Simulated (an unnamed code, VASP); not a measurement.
# Bi2Te2PbS2: VASP beside the unnamed code, part 3 of 3

Wanted: the spread between two codes on one cell, functional and k mesh.  Valence electrons are named where the data sets of a main pair hold unlike numbers.

VASP 6.6.1 and the unnamed code.

So far: VASP: single point, PBEsol; the unnamed code: single point, PBEsol; Differences; Other set-ups; the unnamed code: single point, LDA; VASP: single point, LDA.

### Step 10. VASP: single point, RPBE

Level of this step: RPBE; plane waves and PAW (Te, Bi, S, Pb) (VASP).

With cell and atoms fixed, the geometry can't cause a difference; cores, projectors, grids and the points listed under the comparison can.

Contents of INCAR:

```
SYSTEM = Bi2Te2PbS2
PREC = Normal
ENCUT = 350
EDIFF = 1E-06
NELM = 120
ISMEAR = 0
SIGMA = 0.05
LREAL = .FALSE.
ALGO = Normal
GGA = RP
NBANDS = 26
LORBIT = 11
LWAVE = .FALSE.
LCHARG = .FALSE.
KPAR = 4
IDIPOL = 3
LDIPOL = .TRUE.
DIPOL = 0.5 0.5 0.5
LVHAR = .TRUE.
LVACPOTAV = .TRUE.
```

Contents of POSCAR:

```
Bi2Te2PbS2
1.0
    4.2701000000      0.0000000000      0.0000000000
   -2.1350500000      3.6980150770      0.0000000000
    0.0000000000      0.0000000000     25.4540012116
Te Bi S Pb
2 2 2 1
Direct
    0.6666666670      0.3333333330      0.7053508430
    0.6666666670      0.3333333330      0.2946491570
    0.0000000000      0.0000000000      0.6353922640
    0.3333333330      0.6666666670      0.3646077360
    0.3333333330      0.6666666670      0.5666720770
    0.0000000000      0.0000000000      0.4333279230
    0.6666666670      0.3333333330      0.5000000000
```

Contents of KPOINTS:

```
Automatic mesh
0
Gamma
9 9 1
0 0 0
```

The projector-augmented-wave data sets are Te, Bi, S and Pb (PBE family, release 64).

Started as:

```bash
mpirun -np 4 vasp_std
```

Numbers of over 12 decimals in the logs are rounded to 6 here.

The program printed:

```text
[banner, memory and clock lines left out]
running    4 mpi-ranks, on    1 nodes
[...]
[... a notice as in an earlier step ...]

 LDA part: xc-table for (Slater+PW92), standard interpolation
 POSCAR, INCAR and KPOINTS ok, starting setup
[...]
entering main loop
       N       E                     dE             d eps       ncg     rms          rms(c)
DAV:   1     0.217924024323E+03    0.21792E+03   -0.10457E+04   624   0.803E+02
DAV:   2     0.294732897717E+01   -0.21498E+03   -0.21042E+03   936   0.161E+02
DAV:   3    -0.259329317658E+02   -0.28880E+02   -0.28593E+02   760   0.649E+01
DAV:   4    -0.273192119121E+02   -0.13863E+01   -0.13825E+01   972   0.159E+01
[...]
DAV:  22    -0.261074471847E+02   -0.24853E-05   -0.37659E-08   406   0.632E-04    0.109E-03
DAV:  23    -0.261074488926E+02   -0.17079E-05   -0.40553E-08   416   0.560E-04    0.409E-04
DAV:  24    -0.261074494999E+02   -0.60723E-06   -0.26108E-08   386   0.475E-04
 [... a notice as in an earlier step ...]

   1 F= -.26107449E+02 E0= -.26107449E+02  d E =-.822487E-14
```

From OUTCAR (step 10):

```text
  Total        2.5678390      2.5678390      2.5449383      0.0000000     -0.0000000      0.0000000
  in kB       10.2356538     10.2356538     10.1443693      0.0000000     -0.0000000      0.0000000
  external PRESSURE =      10.2052257 kB  Pullay stress =       0.0000000 kB

 POSITION                                       TOTAL-FORCE (eV/Angst)
 -----------------------------------------------------------------------------------
      2.13505      1.23267     17.95400         0.000000      0.000000      0.242143
      2.13505      1.23267      7.50000        -0.000000     -0.000000     -0.242143
      0.00000      0.00000     16.17328        -0.000000     -0.000000      0.004178
     -0.00000      2.46534      9.28073         0.000000      0.000000     -0.004178
     -0.00000      2.46534     14.42407         0.000000     -0.000000      0.000457
      0.00000      0.00000     11.02993        -0.000000     -0.000000     -0.000457
      2.13505      1.23267     12.72700         0.000000     -0.000000      0.000000
 -----------------------------------------------------------------------------------
    total drift:                               -0.000002      0.000001     -0.000080

  FREE ENERGIE OF THE ION-ELECTRON SYSTEM (eV)
  ---------------------------------------------------
  free  energy   TOTEN  =       -26.1074494999 eV

  energy  without entropy=      -26.1074494999  energy(sigma->0) =      -26.10744950

[... 2 parts as in an earlier step ...]

[... 1 further part left out ...]
[key lines of the parts left out:]
E-fermi :   0.0175
```

### Step 11. The unnamed code: single point, RPBE

The same cell, functional, mesh and smearing now go to the unnamed code, which takes its cutoff from its data sets.

Contents of input.yaml:

```yaml
crystal:
  lattice:
    - [4.2701, 0.0, 0.0]
    - [-2.13505, 3.698015077, 0.0]
    - [0.0, 0.0, 25.4540012116]
  atoms:
    - { symbol: Te, position: [0.666666667, 0.333333333, 0.705350843] }
    - { symbol: Te, position: [0.666666667, 0.333333333, 0.294649157] }
    - { symbol: Bi, position: [0.0, 0.0, 0.635392264] }
    - { symbol: Bi, position: [0.333333333, 0.666666667, 0.364607736] }
    - { symbol: S, position: [0.333333333, 0.666666667, 0.566672077] }
    - { symbol: S, position: [0.0, 0.0, 0.433327923] }
    - { symbol: Pb, position: [0.666666667, 0.333333333, 0.5] }
hamiltonian:
  xc: rpbe
  pseudopotentials: { kind: paw }
kpoints:
  mp_grid: { grid: [9, 9, 1] }
scf:
  occupations: { method: gaussian, width: 0.05 }
  n_extra_bands: 5
efield:
  axis: 3
  dipole_correction: true
  ramp_width: 0.04
output:
  forces: true
  eigenvalues: true
  write_density: true
  write_potential: true
  elf: true
  volumetric_format: npy
```

Started as:

```bash
dft run input.yaml --threads 4 --pin off --max-ram 9216MiB --backend cpu --events-out ev --progress --plain --runs-dir out
```

The program printed:

```text
[...]
Crystal: 7 atoms, lattice volume = 401.941 Å³
Basis set: ecut = 420 eV, 7831 PW (Γ), exchange–correlation on 60×60×360 points (8 copies of the dense FFT grid, shifted against one another)
Bands: 49, of which v1, the nominal top of the filled ones, is band 44 counted from 1 (43 counted from 0)
Symmetry: 6 space group operations
[...]
k-point 0: bands = [... 40 lower, 1.2723, 1.3254, 1.3254, 1.5090, 2.6835, 3.5802, 3.7218, 3.7218, ... 1 higher]
  k-point 1: bands = [... 40 lower, 1.1735, 1.2496, 1.4836, 1.5713, 3.1807, 3.7583, 3.9185, 3.9389, ... 1 higher]
  k-point 2: bands = [... 40 lower, 0.9165, 1.1135, 1.3094, 1.5216, 3.4298, 3.8739, 4.2592, 4.6542, ... 1 higher]
  k-point 11: bands = [... 40 lower, 0.2618, 1.0267, 1.0267, 1.3928, 4.0993, 4.0993, 4.8829, 5.3154, ... 1 higher]
[key lines of the parts left out:]
SCF converged after 10 iterations
Free energy (F): -52537.265413 eV
Fermi energy:    2.149224 eV
Dipole field:    D = -0.000021 V/Å  (p = -0.000046 e·Å, saw-weighted, corrected)
Work function:   Φ+ = 4.9287 eV   Φ− = 4.9282 eV
```

Elapsed: 5.4 s, on 4 threads of Intel Xeon Platinum 8488C (Sapphire Rapids), shared host; peak memory 1 GiB.

### Step 12. Comparison

What differs besides the data sets and the points named for the pairs above, as far as they apply: the data sets hold 88 valence electrons in the unnamed code (on its default PAW (the set named soft_2) files) and 38 in VASP. Total energies have different zeros and are not compared.

Compared:

```tsv
quantity	unnamed code	VASP	difference
gap on the k mesh (eV)	1.073	1.060	+0.013
```

Forces (eV/Å; atoms numbered as in POSCAR):

```tsv
atom	unnamed code x, y, z	VASP x, y, z
Te1	0.000, 0.000, 0.228	0.000, 0.000, 0.242
Te2	0.000, 0.000, -0.228	0.000, 0.000, -0.242
Bi3	0.000, 0.000, 0.047	0.000, 0.000, 0.004
Bi4	0.000, 0.000, -0.047	0.000, 0.000, -0.004
S5	0.000, 0.000, 0.014	0.000, 0.000, 0.000
S6	0.000, 0.000, -0.014	0.000, 0.000, 0.000
Pb7	0.000, 0.000, 0.000	0.000, 0.000, 0.000
```

The forces differ by 15 meV/Å r.m.s., which is 19.4 % of the r.m.s. force of 0.075 eV/Å (both taken over all components). A gap on the mesh is an upper bound, since the band edges may lie between its points; neither run holds spin-orbit coupling, which can move the band edges of a compound of Bi. Where the cell holds vacuum, a pressure given here is an average over it and none of the material.

### Step 13. Other set-ups

Further runs change the set-up of one program: the unnamed code's method, potentials or start, or VASP's data sets, cutoff or form of LDA. The table gives the unnamed code less VASP for each quantity, since a change that brings one quantity closer may part another.

```tsv
run	r.m.s. force difference (meV/Å)	gap on the k mesh (eV)
as above	15	0.013
cores kept as stored	14	0.013
The unnamed code's larger PAW set (cutoff 700 eV)	14	0.016
norm-conserving potentials (cutoff 1120 eV)	11	0.021
```

Wall times of the further runs, in the table's order: the unnamed code 4.8 s, the unnamed code 16 s and the unnamed code 39 s, on 4 threads of Intel Xeon Platinum 8488C (Sapphire Rapids), shared host.

### Step 14. Summary of results

```json
{
  "r.m.s. force difference (single point, PBEsol)": "21 meV/Å",
  "r.m.s. force difference (single point, LDA)": "41 meV/Å",
  "r.m.s. force difference (single point, RPBE)": "15 meV/Å"
}
```

In words: The r.m.s. force difference is 41 meV/Å (single point, LDA), beyond the 12 meV/Å picked in this series as the mark of a large difference. The data sets hold unlike numbers of valence electrons (88 in the unnamed code and 38 in VASP), so part of the differences may come from the potentials. Single point, PBEsol, norm-conserving potentials (cutoff 1120 eV): the difference in gap on the k mesh goes from 0.013 to 0.0096 eV. For single point, LDA, no further run moves any of the tabulated differences by more than a quarter of its size. Single point, RPBE, norm-conserving potentials (cutoff 1120 eV): r.m.s. force difference goes from 15 to 11 meV/Å; the difference in gap on the k mesh goes from 0.013 to 0.021 eV. 4 further pairs of this series are not shown here. Such differences can come from data sets, numerical settings and the points named under the comparisons, not from the functional's error against experiment.

[Lines on the potential files, build, host, timing and source positions are cut from VASP's logs without a mark.]

[Logs are printed without paths, hosts, clocks, repeated set-up lines and the standing remarks that a program may print on its own settings, such as how far it seeks lower states.]

[Hosts, paths, dates, database ids (printed as entryN), source tags and the programs' standing remarks are cut or masked in the printed files.]

[VASP runs that did not converge can be left out without a line of their own.]
